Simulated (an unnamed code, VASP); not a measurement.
# Cross-check of YNi5 between VASP and the unnamed code

Aim: how closely do two programs agree when they are given the same cell, functional and k mesh? The cell is taken from a series of runs on this material, whose earlier steps may have relaxed, scaled, displaced or heated it; both programs get it as it stands.

Main program and level: unnamed code; plane waves, with VASP 6.6.1 beside it; LDA.

### 1. Starting point

Symmetry: P6/mmm, No. 191, hexagonal system. The conventional cell has a = 4.756 Å, b = 4.756 Å, c = 3.848 Å, α = 90.00°, β = 90.00°, γ = 120.00°. Nearest to Y lie 18 Ni at 2.75 to 3.06 Å. Ni has 8 Ni at 2.36 to 2.38 Å and 4 Y at 3.06 Å nearest. Nearest to Ni lie 9 Ni at 2.36 to 2.75 Å and 3 Y at 2.75 Å. Farther neighbours are not listed.

### 2. VASP: relaxation of cell and atoms, LDA

The relaxed volume is the usual yardstick between codes: in a stiff, nearly cubic crystal its relative difference is about their pressure difference at one cell divided by the bulk modulus.

Lines of VASP's logs that name or quote its potential files are left out.

INCAR reads:

```
SYSTEM = YNi5
PREC = Accurate
ENCUT = 600
EDIFF = 1E-07
NELM = 120
ISMEAR = 0
SIGMA = 0.1
LREAL = .FALSE.
ALGO = Normal
GGA = PW92
NBANDS = 37
LASPH = .TRUE.
LORBIT = 11
LWAVE = .FALSE.
LCHARG = .FALSE.
ISIF = 3
IBRION = 2
NSW = 80
EDIFFG = -0.005
GGA_COMPAT = .FALSE.
NELMIN = 4
KPAR = 2
```

POSCAR reads:

```
YNi5
1.0
    4.7560180000      0.0000000000      0.0000000000
   -2.3780090000      4.1188330000      0.0000000000
    0.0000000000      0.0000000000      3.8475200000
Y Ni
1 5
Direct
    0.0000000000      0.0000000000      0.0000000000
    0.5000000000      0.0000000000      0.5000000000
    0.5000000000      0.5000000000      0.5000000000
    0.0000000000      0.5000000000      0.5000000000
    0.3333333333      0.6666666667      0.0000000000
    0.6666666667      0.3333333333      0.0000000000
```

KPOINTS reads:

```
Automatic mesh
0
Gamma
12 12 12
0 0 0
```

The projector-augmented-wave data sets are Y_sv and Ni (LDA family, release 64).

Started as:

```
$ mpirun -np 2 vasp_std
```

Numbers of over 12 decimals in the logs are rounded to 6 here.

Log:

```text
[banner, memory and clock lines left out]
running    2 mpi-ranks, on    1 nodes
 distrk:  each k-point on    1 cores,    2 groups
 distr:  one band on    1 cores,    1 groups

 POSCAR found type information on POSCAR Y Ni
 POSCAR found :  2 types and       6 ions
|                                                                             |
|               ----> ADVICE to this user running VASP <----                  |
|                                                                             |
|     You enforced a specific xc type in the INCAR file but a different       |
|     [... a line on the potential file left out ...]
|     I HOPE YOU KNOW WHAT YOU ARE DOING!                                     |
|                                                                             |

 LDA part: xc-table for (Slater(with rela. corr.)+PW92), standard interpolation
 POSCAR, INCAR and KPOINTS ok, starting setup
 FFT: planning ... GRIDC
 FFT: planning ... GRID_SOFT
 FFT: planning ... GRID
 WAVECAR not read
 entering main loop
       N       E                     dE             d eps       ncg     rms          rms(c)
DAV:   1     0.504338623034E+03    0.50434E+03   -0.30793E+04  9842   0.249E+03
DAV:   2    -0.208015993873E+01   -0.50642E+03   -0.49311E+03  9842   0.485E+02
DAV:   3    -0.457582403449E+02   -0.43678E+02   -0.40940E+02 10525   0.170E+02
DAV:   4    -0.480659072573E+02   -0.23077E+01   -0.22853E+01 16006   0.314E+01
DAV:   5    -0.481076286702E+02   -0.41721E-01   -0.41687E-01 13260   0.388E+00    0.552E+01
DAV:   6    -0.511674634145E+02   -0.30598E+01   -0.10085E+02 10583   0.134E+02    0.291E+01
DAV:   7    -0.446904037757E+02    0.64771E+01   -0.58490E+01 11826   0.141E+02    0.247E+01
DAV:   8    -0.432120280196E+02    0.14784E+01   -0.18936E+01 13352   0.974E+01    0.228E+01
DAV:   9    -0.420132135552E+02    0.11988E+01   -0.92420E+00 13959   0.485E+01    0.118E+01
DAV:  10    -0.419307320762E+02    0.82481E-01   -0.12983E+00 12038   0.165E+01    0.640E+00
DAV:  11    -0.419520680487E+02   -0.21336E-01   -0.24359E-01 11195   0.791E+00    0.294E+00
DAV:  12    -0.419163239131E+02    0.35744E-01   -0.15922E-01 13108   0.902E+00    0.896E-01
DAV:  13    -0.419167079772E+02   -0.38406E-03   -0.17996E-02 11365   0.154E+00    0.630E-01
DAV:  14    -0.419163748015E+02    0.33318E-03   -0.35056E-03 13394   0.629E-01    0.131E-01
DAV:  15    -0.419163435490E+02    0.31253E-04   -0.43689E-04 13425   0.229E-01    0.126E-01
DAV:  16    -0.419162879590E+02    0.55590E-04   -0.24203E-04 13845   0.221E-01    0.561E-02
DAV:  17    -0.419162900137E+02   -0.20547E-05   -0.58556E-05 12077   0.117E-01    0.143E-02
DAV:  18    -0.419162890936E+02    0.92015E-06   -0.44843E-06 15165   0.298E-02    0.120E-02
DAV:  19    -0.419162887734E+02    0.32017E-06   -0.14203E-06 15328   0.174E-02    0.394E-03
DAV:  20    -0.419162886884E+02    0.84996E-07   -0.44771E-07  9050   0.131E-02
   1 F= -.41916289E+02 E0= -.41896028E+02  d E =-.419163E+02
 curvature:   0.00 expect dE= 0.000E+00 dE for cont linesearch  0.000E+00
 trial: gam= 0.00000 g(F)=  0.137E-45 g(S)=  0.110E-03 ort = 0.000E+00 (trialstep = 0.100E+01)
 search vector abs. value=  0.110E-03
 bond charge predicted
       N       E                     dE             d eps       ncg     rms          rms(c)
DAV:   1    -0.419196298994E+02   -0.33411E-02   -0.37563E-02 10689   0.217E+00    0.683E-01
DAV:   2    -0.419227699291E+02   -0.31400E-02   -0.61085E-02 11554   0.290E+00    0.898E-01
DAV:   3    -0.419166464355E+02    0.61235E-02   -0.24543E-02 11697   0.229E+00    0.275E-01
DAV:   4    -0.419163892988E+02    0.25714E-03   -0.38751E-03 11329   0.126E+00    0.845E-02
DAV:   5    -0.419163119704E+02    0.77328E-04   -0.71207E-04 16308   0.224E-01    0.111E-01
DAV:   6    -0.419163081219E+02    0.38485E-05   -0.33277E-05 12641   0.510E-02    0.904E-02
DAV:   7    -0.419163017263E+02    0.63955E-05   -0.35885E-05 15002   0.715E-02    0.992E-03
DAV:   8    -0.419163015940E+02    0.13230E-06   -0.47448E-06 13743   0.256E-02    0.697E-03
DAV:   9    -0.419163016684E+02   -0.74389E-07   -0.52150E-07 12121   0.676E-03
   2 F= -.41916302E+02 E0= -.41896082E+02  d E =-.129800E-04
 trial-energy change:   -0.000013  1 .order   -0.000019   -0.000110    0.000071
 step:   0.5555(harm=  0.6053)  dis= 0.00000  next Energy=   -41.916318 (dE=-0.294E-04)
 bond charge predicted
       N       E                     dE             d eps       ncg     rms          rms(c)
DAV:   1    -0.419169777585E+02   -0.67616E-03   -0.73991E-03 10731   0.965E-01    0.300E-01
DAV:   2    -0.419175969624E+02   -0.61920E-03   -0.12016E-02 11590   0.128E+00    0.399E-01
DAV:   3    -0.419163995893E+02    0.11974E-02   -0.48383E-03 11722   0.104E+00    0.128E-01
DAV:   4    -0.419163410604E+02    0.58529E-04   -0.83138E-04 11255   0.585E-01    0.382E-02
DAV:   5    -0.419163258674E+02    0.15193E-04   -0.14407E-04 15966   0.102E-01    0.481E-02
DAV:   6    -0.419163250171E+02    0.85032E-06   -0.68611E-06 12758   0.223E-02    0.385E-02
DAV:   7    -0.419163237478E+02    0.12692E-05   -0.72715E-06 14980   0.321E-02    0.417E-03
DAV:   8    -0.419163237090E+02    0.38808E-07   -0.91776E-07 11597   0.116E-02
   3 F= -.41916324E+02 E0= -.41896086E+02  d E =-.350206E-04
 curvature:  -0.30 expect dE=-0.996E-06 dE for cont linesearch -0.402E-06
 trial: gam=-0.08041 g(F)=  0.174E-44 g(S)=  0.334E-05 ort = 0.122E-04 (trialstep = 0.911E+00)
 search vector abs. value=  0.210E-05
 reached required accuracy - stopping structural energy minimisation
```

OUTCAR, selected parts (step 2):

```text
ion  position               nearest neighbor table
   1  0.000  0.000  0.000-   5 2.75   6 2.75   6 2.75   5 2.75   6 2.75   5 2.75   2 3.06   2 3.06
                             2 3.06   2 3.06   4 3.06   4 3.06   4 3.06   3 3.06   3 3.06   4 3.06
   2  0.500  0.000  0.500-   5 2.36   6 2.36   5 2.36   6 2.36   3 2.38   4 2.38   3 2.38   4 2.38
                             1 3.06   1 3.06   1 3.06   1 3.06
   3  0.500  0.500  0.500-   5 2.36   6 2.36   5 2.36   6 2.36   4 2.38   4 2.38   2 2.38   2 2.38
                             1 3.06   1 3.06   1 3.06   1 3.06
   4  0.000  0.500  0.500-   5 2.36   6 2.36   5 2.36   6 2.36   3 2.38   3 2.38   2 2.38   2 2.38
                             1 3.06   1 3.06   1 3.06   1 3.06
   5  0.333  0.667  0.000-   4 2.36   4 2.36   3 2.36   3 2.36   2 2.36   2 2.36   1 2.75   6 2.75
                             1 2.75   6 2.75   6 2.75   1 2.75
   6  0.667  0.333  0.000-   4 2.36   4 2.36   3 2.36   3 2.36   2 2.36   2 2.36   5 2.75   1 2.75
                             1 2.75   5 2.75   5 2.75   1 2.75

  LATTYP: Found a hexagonal cell.
 ALAT       =     4.7560180000
 C/A-ratio  =     0.8089792764

 Subroutine GETGRP returns: Found 24 space group operations
 (whereof 24 operations were pure point group operations)

The static configuration has the point symmetry D_6h.

 Found    133 irreducible k-points:

   k-points           NKPTS =    133   k-points in BZ     NKDIM =    133   number of bands    NBANDS=     37

   dimension x,y,z NGX =    40 NGY =   40 NGZ =   32
   dimension x,y,z NGXF=    80 NGYF=   80 NGZF=   64

   ENCUT  =  600.0 eV  44.10 Ry    6.64 a.u.   9.50  9.50  7.68*2*pi/ulx,y,z

   NELECT =      61.0000    total number of electrons

 k-points in reciprocal lattice and weights: Automatic mesh
   0.00000000  0.00000000  0.00000000       0.001
   0.08333333 -0.00000000  0.00000000       0.003
   0.16666667  0.00000000  0.00000000       0.003
   0.25000000  0.00000000  0.00000000       0.003
   0.33333333 -0.00000000  0.00000000       0.003
   0.41666667  0.00000000  0.00000000       0.003
   0.50000000  0.00000000  0.00000000       0.002
   0.08333333  0.08333333  0.00000000       0.003
   0.16666667  0.08333333  0.00000000       0.007
[...]
0.33333333  0.25000000  0.50000000       0.007
   0.33333333  0.33333333  0.50000000       0.001

 average (electrostatic) potential at core
       1 -31.5657       2 -83.0585       3 -83.0585       4 -83.0585       5 -82.9150
       6 -82.9150

 E-fermi :   7.9926

 k-point     1 :       0.0000    0.0000    0.0000
  band No.  band energies     occupation
    ...
     23       7.0538      2.00000
     24       7.0538      2.00000
     25       7.1166      2.00000
     26       7.3204      2.00000
     27       7.3204      2.00000
     28       8.1446      0.03153
     29       8.1446      0.03153
     30       8.1949      0.00422
     31       9.4176      0.00000
     32       9.5592      0.00000
    ...

 k-point     2 :       0.0833   -0.0000    0.0000
  band No.  band energies     occupation
    ...
     24       7.0482      2.00000
     25       7.1128      2.00000
     26       7.3083      2.00000
     27       7.3174      2.00000
     28       7.9975      0.94464
     29       8.1128      0.08902
     30       8.1445      0.03166
     31       8.7728      0.00000
     32       9.5622      0.00000
     33       9.6420      0.00000
    ...

 k-point     3 :       0.1667    0.0000    0.0000
  band No.  band energies     occupation
    ...
     25       7.1012      2.00000
     26       7.2749      2.00000
     27       7.3071      2.00000
     28       7.6662      2.00000
     29       7.8921      1.84459
     30       8.1442      0.03202
     31       8.1960      0.00401
     32       9.4425      0.00000
     33       9.5567      0.00000
     34       9.8056      0.00000
    ...

  Total       -0.0130145     -0.0130145      0.0087752      0.0000000     -0.0000000      0.0000000
  in kB       -0.2769025     -0.2769026      0.1867056      0.0000000     -0.0000000      0.0000000
  external PRESSURE =      -0.1223665 kB  Pullay stress =       0.0000000 kB

  energy-cutoff  :      600.00
  volume of cell :       75.30
      direct lattice vectors                 reciprocal lattice vectors
     4.754429933  0.000000000  0.000000000     0.210330158  0.121434156 -0.000000000
    -2.377214967  4.117457693  0.000000000     0.000000000  0.242868312 -0.000000000
     0.000000000  0.000000000  3.846669426     0.000000000  0.000000000  0.259965151

 POSITION                                       TOTAL-FORCE (eV/Angst)
 -----------------------------------------------------------------------------------
     -2.37721      4.11746      0.00000        -0.000000     -0.000000      0.000000
      0.00000      4.11746      1.92333        -0.000000     -0.000000      0.000000
      1.18861      2.05873      1.92333        -0.000000      0.000000      0.000000
     -1.18861      2.05873      1.92333        -0.000000     -0.000000      0.000000
     -0.00000      2.74497      0.00000        -0.000000      0.000000      0.000000
      2.37721      1.37249      0.00000         0.000000     -0.000000      0.000000
 -----------------------------------------------------------------------------------
    total drift:                               -0.000000     -0.000000      0.000000

  FREE ENERGIE OF THE ION-ELECTRON SYSTEM (eV)
  ---------------------------------------------------
  free  energy   TOTEN  =       -41.9163237090 eV

  energy  without entropy=      -41.8758482580  energy(sigma->0) =      -41.89608598

 reached required accuracy - stopping structural energy minimisation

 total charge
# of ion       s       p       d       f       tot
--------------------------------------------------
    1        2.237   6.475   1.104   0.069   9.884
    2        0.572   0.535   8.375   0.000   9.482
    3        0.572   0.535   8.375   0.000   9.482
    4        0.572   0.535   8.375   0.000   9.482
    5        0.568   0.512   8.424   0.000   9.504
    6        0.568   0.512   8.424   0.000   9.504
--------------------------------------------------
tot          5.087   9.105  43.076   0.069  57.336

[... 3 further parts left out ...]
```

CONTCAR:

```
YNi5
   1.00000000000000
     4.7544299330161719    0.0000000000000000    0.0000000000000000
    -2.3772149665080859    4.1174576930569327    0.0000000000000000
     0.0000000000000000    0.0000000000000000    3.8466694259853167
  Y               Ni
     1     5
Direct
     0.0000000000000000    1.0000000000000000    0.0000000000000000
     0.5000000000000000    1.0000000000000000    0.5000000000000000
     0.5000000000000000    0.5000000000000000    0.5000000000000000
     0.0000000000000000    0.5000000000000000    0.5000000000000000
     0.3333333332999970    0.6666666667000030    0.0000000000000000
     0.6666666667000030    0.3333333332999970    0.0000000000000000
```

This run has no spin polarisation, so a moment on Ni, if there is one, isn't seen. Its electron count is odd, so without a moment it is a metal by construction. The run keeps the 24 symmetry operations of its start, so it cannot find a distortion of lower symmetry.

(Continued in part 2 of 2.)

[Lines on the potential files, build, host, timing and source positions are cut from VASP's logs without a mark.]

[Logs are printed without paths, hosts, clocks, repeated set-up lines and the standing remarks that a program may print on its own settings, such as how far it seeks lower states.]

[Hosts, paths, dates, database ids (printed as entryN), source tags and the programs' standing remarks are cut or masked in the printed files.]

[VASP runs that did not converge can be left out without a line of their own.]
